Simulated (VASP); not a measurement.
# Lattice of Europium, functional by functional

Aim: relax Europium at several levels of theory and compare the cells. The starting structure is a measured crystal structure from the Crystallography Open Database. The first relaxation on each setting starts from this cell expanded by 3 % in volume.

Program: VASP 6.6.1. Level of theory: Kohn-Sham DFT with plane waves and PAW; PBEsol, LDA, PBE, PBEsol + D3(BJ), r2SCAN, PBEsol+U (Eu f 6 eV) and LDA+U (Eu f 6 eV). Results are calculated unless marked as measured.

## Step 1: Set-up

Symmetry: Im-3m, No. 229, cubic system. The conventional cell has a = 4.551 Å, b = 4.551 Å, c = 4.551 Å, α = 90.00°, β = 90.00°, γ = 90.00°. Nearest to Eu lie 8 Eu at 3.94 Å.

## Step 2: Relaxation with PBEsol

PBEsol restores the gradient expansion of exchange and is tuned for the cells of solids. This run starts from the cell of an earlier relaxation, which isn't shown; the restart sets up the plane waves anew.

INCAR reads:

```
SYSTEM = Eu
PREC = Accurate
ENCUT = 450
EDIFF = 1E-06
NELM = 150
ISMEAR = 1
SIGMA = 0.15
LREAL = .FALSE.
ALGO = Normal
GGA = PS
NBANDS = 20
ISPIN = 2
MAGMOM = 7
LASPH = .TRUE.
LMAXMIX = 6
AMIX = 0.2
BMIX = 1E-04
AMIX_MAG = 0.8
BMIX_MAG = 1E-04
LORBIT = 11
LWAVE = .FALSE.
LCHARG = .FALSE.
KPAR = 4
IBRION = 2
NSW = 50
ISIF = 3
EDIFFG = -0.006
```

POSCAR reads:

```
Eu
1.0
   -2.1042393059      2.1042393059      2.1042393059
    2.1042393059     -2.1042393059      2.1042393059
    2.1042393059      2.1042393059     -2.1042393059
Eu
1
Direct
    0.0000000000      0.0000000000      0.0000000000
```

KPOINTS reads:

```
Automatic mesh
0
Gamma
14 14 14
0 0 0
```

PAW data sets: Eu (PBE family, release 64).

On the command line:

```sh
> mpirun -np 4 vasp_std
```

The log of the run:

```text
[banner, memory and clock lines left out]
running    4 mpi-ranks, on    1 nodes
 distrk:  each k-point on    1 cores,    4 groups
 distr:  one band on    1 cores,    1 groups

 POSCAR found type information on POSCAR Eu
 POSCAR found :  1 types and       1 ions
|                                                                             |
|               ----> ADVICE to this user running VASP <----                  |
|                                                                             |
|     You enforced a specific xc type in the INCAR file but a different       |
|     [... a line on the potential file left out ...]
|     I HOPE YOU KNOW WHAT YOU ARE DOING!                                     |
|                                                                             |

 LDA part: xc-table for (Slater+PW92), standard interpolation
 POSCAR, INCAR and KPOINTS ok, starting setup
 FFT: planning ... GRIDC
 FFT: planning ... GRID_SOFT
 FFT: planning ... GRID
 WAVECAR not read
 entering main loop
       N       E                     dE             d eps       ncg     rms          rms(c)
DAV:   1     0.928142123347E+02    0.92814E+02   -0.59015E+03 10872   0.336E+03
DAV:   2     0.395878320837E+01   -0.88855E+02   -0.78650E+02 10648   0.278E+02
DAV:   3    -0.761784100563E+01   -0.11577E+02   -0.11287E+02 12056   0.802E+01
DAV:   4    -0.927853067333E+01   -0.16607E+01   -0.16484E+01 16252   0.215E+01
DAV:   5    -0.933657139279E+01   -0.58041E-01   -0.57996E-01 12304   0.513E+00    0.299E+01
DAV:   6    -0.115675720144E+02   -0.22310E+01   -0.51138E-01 11044   0.784E+00    0.139E+01
DAV:   7    -0.116677184647E+02   -0.10015E+00   -0.31566E-01 13644   0.884E+00    0.109E+01
DAV:   8    -0.116666937377E+02    0.10247E-02   -0.46990E-02 13988   0.389E+00    0.808E+00
DAV:   9    -0.116708869504E+02   -0.41932E-02   -0.16790E-02 12904   0.168E+00    0.166E+00
DAV:  10    -0.116733229533E+02   -0.24360E-02   -0.50547E-03 13460   0.113E+00    0.128E+00
DAV:  11    -0.116741499978E+02   -0.82704E-03   -0.32305E-03 12472   0.974E-01    0.359E-01
DAV:  12    -0.116743550647E+02   -0.20507E-03   -0.20457E-03 14288   0.816E-01    0.117E-01
DAV:  13    -0.116743455259E+02    0.95388E-05   -0.15947E-04 14660   0.209E-01    0.672E-02
DAV:  14    -0.116743582325E+02   -0.12707E-04   -0.66857E-05 11768   0.149E-01    0.630E-02
DAV:  15    -0.116743610142E+02   -0.27817E-05   -0.10051E-05 14448   0.425E-02    0.384E-02
DAV:  16    -0.116743588947E+02    0.21195E-05   -0.14202E-05 10136   0.680E-02    0.680E-03
DAV:  17    -0.116743590883E+02   -0.19365E-06   -0.66310E-07  7180   0.146E-02
   1 F= -.11674359E+02 E0= -.11676730E+02  d E =-.116744E+02  mag=     7.2128
 curvature:   0.00 expect dE= 0.000E+00 dE for cont linesearch  0.000E+00
 trial: gam= 0.00000 g(F)=  0.600E-61 g(S)=  0.104E-02 ort = 0.000E+00 (trialstep = 0.100E+01)
 search vector abs. value=  0.104E-02
 bond charge predicted
       N       E                     dE             d eps       ncg     rms          rms(c)
DAV:   1    -0.119387697162E+02   -0.26441E+00   -0.10955E+00 11836   0.118E+01    0.137E+01
DAV:   2    -0.120619876214E+02   -0.12322E+00   -0.36305E+00  9780   0.455E+01    0.103E+01
DAV:   3    -0.118062902000E+02    0.25570E+00   -0.36642E-01 10496   0.132E+01    0.559E+00
DAV:   4    -0.117047072995E+02    0.10158E+00   -0.14281E-01 11680   0.816E+00    0.310E+00
DAV:   5    -0.116900989218E+02    0.14608E-01   -0.17859E-02 15232   0.206E+00    0.223E+00
DAV:   6    -0.116828230163E+02    0.72759E-02   -0.39742E-03 13672   0.123E+00    0.160E+00
DAV:   7    -0.116761867023E+02    0.66363E-02   -0.88959E-03 11064   0.187E+00    0.613E-01
DAV:   8    -0.116750708169E+02    0.11159E-02   -0.24678E-03 15956   0.746E-01    0.306E-01
DAV:   9    -0.116749490536E+02    0.12176E-03   -0.66030E-04 16108   0.304E-01    0.271E-01
DAV:  10    -0.116747642131E+02    0.18484E-03   -0.14179E-04 15840   0.144E-01    0.433E-01
DAV:  11    -0.116751006824E+02   -0.33647E-03   -0.67360E-04 14536   0.366E-01    0.286E-01
DAV:  12    -0.116750780126E+02    0.22670E-04   -0.16294E-04 13884   0.161E-01    0.138E-01
DAV:  13    -0.116750885014E+02   -0.10489E-04   -0.18395E-05 14568   0.664E-02    0.763E-02
DAV:  14    -0.116750673688E+02    0.21133E-04   -0.60752E-05 10264   0.145E-01    0.180E-02
DAV:  15    -0.116750671441E+02    0.22465E-06   -0.12000E-05 13984   0.508E-02    0.161E-02
DAV:  16    -0.116750674120E+02   -0.26789E-06   -0.72575E-07  8696   0.612E-03
   2 F= -.11675067E+02 E0= -.11677573E+02  d E =-.708324E-03  mag=     7.2097
 trial-energy change:   -0.000708  1 .order   -0.000679   -0.001041   -0.000316
 step:   1.3287(harm=  1.4366)  dis= 0.00000  next Energy=   -11.675120 (dE=-0.761E-03)
 bond charge predicted
       N       E                     dE             d eps       ncg     rms          rms(c)
DAV:   1    -0.116910790223E+02   -0.16012E-01   -0.77812E-02 11872   0.388E+00    0.301E+00
DAV:   2    -0.116871156645E+02    0.39634E-02   -0.22138E-01  9892   0.911E+00    0.265E+00
DAV:   3    -0.116764271123E+02    0.10689E-01   -0.28785E-02 10164   0.342E+00    0.684E-01
DAV:   4    -0.116754226540E+02    0.10045E-02   -0.40656E-03 11636   0.121E+00    0.169E-01
DAV:   5    -0.116752120260E+02    0.21063E-03   -0.61891E-04 16012   0.405E-01    0.101E-01
DAV:   6    -0.116752055501E+02    0.64759E-05   -0.54965E-05 12624   0.425E-02    0.696E-02
DAV:   7    -0.116751615090E+02    0.44041E-04   -0.64022E-05 14768   0.378E-02    0.828E-02
DAV:   8    -0.116751626238E+02   -0.11149E-05   -0.35009E-05 12108   0.104E-01    0.749E-02
DAV:   9    -0.116751850419E+02   -0.22418E-04   -0.11254E-04 13824   0.165E-01    0.812E-02
DAV:  10    -0.116751521097E+02    0.32932E-04   -0.12555E-04 12628   0.194E-01    0.255E-02
DAV:  11    -0.116751556002E+02   -0.34905E-05   -0.16053E-05 15476   0.220E-02    0.156E-02
DAV:  12    -0.116751561466E+02   -0.54640E-06   -0.72930E-07  7756   0.678E-03
   3 F= -.11675156E+02 E0= -.11677648E+02  d E =-.797058E-03  mag=     7.2089
 curvature:  -0.67 expect dE=-0.184E-05 dE for cont linesearch -0.184E-05
 trial: gam=-0.04862 g(F)=  0.180E-60 g(S)=  0.273E-05 ort = 0.533E-04 (trialstep = 0.107E+01)
 search vector abs. value=  0.728E-08
 reached required accuracy - stopping structural energy minimisation
```

Run time: 2.4 min. Hardware: 4 MPI ranks of Intel Xeon Platinum 8259CL at 2.50GHz (Skylake/Cascade Lake), shared host; peak memory 0.98 GiB.

Lines that name or quote the potential files are left out of all logs, and their timing lines are given in words.

Parts of OUTCAR (step 2):

```text
ion  position               nearest neighbor table
   1  0.000  0.000  0.000-

  LATTYP: Found a body centered cubic cell.
 ALAT       =     4.2084786118

 Subroutine GETGRP returns: Found 48 space group operations
 (whereof 48 operations were pure point group operations)

The static configuration has the point symmetry O_h .

 Found    104 irreducible k-points:

   k-points           NKPTS =    104   k-points in BZ     NKDIM =    104   number of bands    NBANDS=     20

   dimension x,y,z NGX =    28 NGY =   28 NGZ =   28
   dimension x,y,z NGXF=    56 NGYF=   56 NGZF=   56

   ENCUT  =  450.0 eV  33.07 Ry    5.75 a.u.   6.30  6.30  6.30*2*pi/ulx,y,z

   NELECT =      17.0000    total number of electrons

 k-points in reciprocal lattice and weights: Automatic mesh
   0.00000000  0.00000000  0.00000000       0.000
   0.07142857  0.00000000  0.00000000       0.004
   0.14285714  0.00000000  0.00000000       0.004
   0.21428571  0.00000000  0.00000000       0.004
   0.28571429  0.00000000  0.00000000       0.004
   0.35714286  0.00000000  0.00000000       0.004
   0.42857143  0.00000000  0.00000000       0.004
   0.50000000  0.00000000  0.00000000       0.002
   0.07142857  0.07142857  0.00000000       0.009
[...]
0.50000000  0.50000000  0.42857143       0.004
   0.50000000  0.50000000  0.50000000       0.000

 average (electrostatic) potential at core
       1 -40.2569

 E-fermi :   2.4885

 spin component 1
 k-point     1 :       0.0000    0.0000    0.0000
  band No.  band energies     occupation
    ...
      8       1.9635      1.00000
      9       2.1865      1.00766
     10       2.1865      1.00766
     11       2.1865      1.00766
     12       2.2373      1.01967
     13       4.3844     -0.00000
     14       4.3844     -0.00000
     15       4.3844     -0.00000
     16       6.4140      0.00000
     17       6.4140      0.00000
    ...

 k-point     2 :       0.0714    0.0000    0.0000
  band No.  band energies     occupation
    ...
      8       1.9676      1.00001
      9       2.1771      1.00622
     10       2.1807      1.00675
     11       2.1822      1.00696
     12       2.2225      1.01549
     13       4.2878     -0.00000
     14       4.3530     -0.00000
     15       4.5422     -0.00000
     16       6.2589      0.00000
     17       6.4206      0.00000
    ...

 k-point     3 :       0.1429    0.0000    0.0000
  band No.  band energies     occupation
    ...
      8       1.9810      1.00001
      9       2.1504      1.00324
     10       2.1530      1.00347
     11       2.1727      1.00561
     12       2.2068      1.01163
     13       4.0346     -0.00000
     14       4.1938     -0.00000
     15       4.9947     -0.00000
     16       6.0283      0.00000
     17       6.4510      0.00000
    ...

 k-point     4 :       0.2143    0.0000    0.0000
  band No.  band energies     occupation
    ...
      8       2.0044      1.00002
      9       2.1057      1.00092
     10       2.1244      1.00160
     11       2.1645      1.00461
     12       2.2039      1.01100
     13       3.7027     -0.00000
     14       3.8664     -0.00000
     15       5.6992      0.00000
     16       6.0195      0.00000
     17       6.5285      0.00000
    ...

 k-point     5 :       0.2857    0.0000    0.0000
  band No.  band energies     occupation
    ...
      8       2.0399      1.00010
      9       2.0678      1.00027
     10       2.1025      1.00083
     11       2.1636      1.00451
     12       2.2045      1.01112
     13       3.3650     -0.00000
     14       3.5480     -0.00000
     15       6.1922      0.00000
     16       6.6085      0.00000
     17       6.6698      0.00000
    ...

 k-point     6 :       0.3571    0.0000    0.0000
  band No.  band energies     occupation
    ...
      8       2.0419      1.00011
      9       2.0870      1.00051
     10       2.1077      1.00097
     11       2.1702      1.00529
     12       2.2057      1.01139
     13       3.0729     -0.00000
     14       3.4579     -0.00000
     15       6.3657      0.00000
     16       6.8669      0.00000
     17       7.6513      0.00000
    ...

  Total       -0.0043453     -0.0043453     -0.0043453      0.0000000      0.0000000      0.0000000
  in kB       -0.1898836     -0.1898836     -0.1898836      0.0000000      0.0000000      0.0000000
  external PRESSURE =      -0.1898836 kB  Pullay stress =       0.0000000 kB

  energy-cutoff  :      450.00
  volume of cell :       36.66
      direct lattice vectors                 reciprocal lattice vectors
    -2.092801153  2.092801153  2.092801153     0.000000000  0.238914241  0.238914241
     2.092801153 -2.092801153  2.092801153     0.238914241  0.000000000  0.238914241
     2.092801153  2.092801153 -2.092801153     0.238914241  0.238914241  0.000000000

 POSITION                                       TOTAL-FORCE (eV/Angst)
 -----------------------------------------------------------------------------------
      0.00000      0.00000     -0.00000         0.000000      0.000000      0.000000
 -----------------------------------------------------------------------------------
    total drift:                               -0.000000     -0.000000     -0.000000

  FREE ENERGIE OF THE ION-ELECTRON SYSTEM (eV)
  ---------------------------------------------------
  free  energy   TOTEN  =       -11.6751561466 eV

  energy  without entropy=      -11.6826308950  energy(sigma->0) =      -11.67764773

 reached required accuracy - stopping structural energy minimisation

 total charge
# of ion       s       p       d       f       tot
--------------------------------------------------
    1        2.090   5.670   0.361   6.603  14.725

 magnetization (x)
# of ion       s       p       d       f       tot
--------------------------------------------------
    1        0.000  -0.081   0.136   6.599   6.653

[... 6 further parts left out ...]
```

The cell holds one magnetic atom, so no antiferromagnetic order fits into it. Experiment finds antiferromagnetic order in this phase (below 90 K, arxiv:1203.3387), so this ferromagnetic run describes another state. The PAW data sets were made with PBE, which is usual practice but a small mismatch for other functionals. The run keeps the 48 symmetry operations of its start, so it cannot find a distortion of lower symmetry.

With PBEsol the relaxed cell holds 36.664 Å³ an atom, -22.20 % against the measured cell, with a = 4.186 Å. Pressures at 0.985 and 1.015 times this volume, from two more relaxations that aren't shown, give a bulk modulus of 17.3 GPa.

## Step 3: Relaxation with LDA

LDA, the lowest rung, knows the local density alone. This run starts from the cell of an earlier relaxation, which isn't shown; the restart sets up the plane waves anew.

INCAR, as its differences from that of step 2:

```diff
@@ -9,3 +9,3 @@
 ALGO = Normal
-GGA = PS
+GGA = CA
 NBANDS = 20
```

POSCAR reads:

```
Eu
1.0
   -2.0449282544      2.0449282544      2.0449282544
    2.0449282544     -2.0449282544      2.0449282544
    2.0449282544      2.0449282544     -2.0449282544
Eu
1
Direct
    0.0000000000      0.0000000000      0.0000000000
```

KPOINTS is that of step 2.

On the command line:

```sh
> mpirun -np 4 vasp_std
```

The log of the run:

```text
[banner, memory and clock lines left out]
running    4 mpi-ranks, on    1 nodes
[...]
[... a notice as in an earlier step ...]

 LDA part: xc-table for (Slater(with rela. corr.)+CA(PZ))
 , standard interpolation
 POSCAR, INCAR and KPOINTS ok, starting setup
[...]
entering main loop
       N       E                     dE             d eps       ncg     rms          rms(c)
DAV:   1     0.891451838491E+02    0.89145E+02   -0.59387E+03 10812   0.339E+03
DAV:   2     0.342500239452E+01   -0.85720E+02   -0.75966E+02 10380   0.276E+02
DAV:   3    -0.752469362354E+01   -0.10950E+02   -0.10624E+02 11984   0.795E+01
DAV:   4    -0.920173872597E+01   -0.16770E+01   -0.16647E+01 16364   0.214E+01
[...]
DAV:  15    -0.113975417297E+02   -0.31187E-05   -0.32797E-04 12468   0.313E-01    0.585E-02
DAV:  16    -0.113975303817E+02    0.11348E-04   -0.10367E-04 11900   0.185E-01    0.235E-02
DAV:  17    -0.113975306649E+02   -0.28319E-06   -0.21829E-06  9900   0.763E-03
   1 F= -.11397531E+02 E0= -.11404624E+02  d E =-.113975E+02  mag=     7.1928
[... from here on, the cycles between the ionic steps are left out ...]
   2 F= -.11398186E+02 E0= -.11405232E+02  d E =-.654927E-03  mag=     7.1906
   3 F= -.11397934E+02 E0= -.11404002E+02  d E =-.402877E-03  mag=     7.1773
   4 F= -.11398475E+02 E0= -.11405338E+02  d E =-.944673E-03  mag=     7.1853
   5 F= -.11398364E+02 E0= -.11405119E+02  d E =-.833306E-03  mag=     7.1882
   6 F= -.11398463E+02 E0= -.11405059E+02  d E =-.931967E-03  mag=     7.1832
[...]
reached required accuracy - stopping structural energy minimisation
```

It took 5 min on 4 MPI ranks; peak memory 0.9 GiB; 16 min of CPU time.

From OUTCAR (step 3):

```text
  Total       -0.0012099     -0.0012099     -0.0012099     -0.0000000     -0.0000000      0.0000000
  in kB       -0.0579895     -0.0579895     -0.0579895     -0.0000000     -0.0000000      0.0000000
  external PRESSURE =      -0.0579895 kB  Pullay stress =       0.0000000 kB

 POSITION                                       TOTAL-FORCE (eV/Angst)
 -----------------------------------------------------------------------------------
     -0.00000      0.00000      0.00000         0.000000      0.000000      0.000000
 -----------------------------------------------------------------------------------
    total drift:                               -0.000000     -0.000000     -0.000000

  FREE ENERGIE OF THE ION-ELECTRON SYSTEM (eV)
  ---------------------------------------------------
  free  energy   TOTEN  =       -11.3984626323 eV

  energy  without entropy=      -11.4182521975  energy(sigma->0) =      -11.40505915

 magnetization (x)
# of ion       s       p       d       f       tot
--------------------------------------------------
    1        0.003  -0.066   0.145   6.581   6.663

[... 2 parts as in an earlier step ...]

[... 2 further parts left out ...]
[key lines of the parts left out:]
E-fermi :   2.6864
```

With LDA the relaxed cell holds 33.427 Å³ an atom, -29.07 % against the measured cell, with a = 4.059 Å. That is -8.83 % from PBEsol. Pressures at 0.985 and 1.015 times this volume, from two more relaxations that aren't shown, give a bulk modulus of 20.9 GPa.

(Part 1 of 3 ends here.)

[Lines on the potential files, build, host, timing and source positions are cut from VASP's logs without a mark.]

[Logs are printed without paths, hosts, clocks, repeated set-up lines and the standing remarks that a program may print on its own settings, such as how far it seeks lower states.]

[Hosts, paths, dates, database ids (printed as entryN), source tags and the programs' standing remarks are cut or masked in the printed files.]
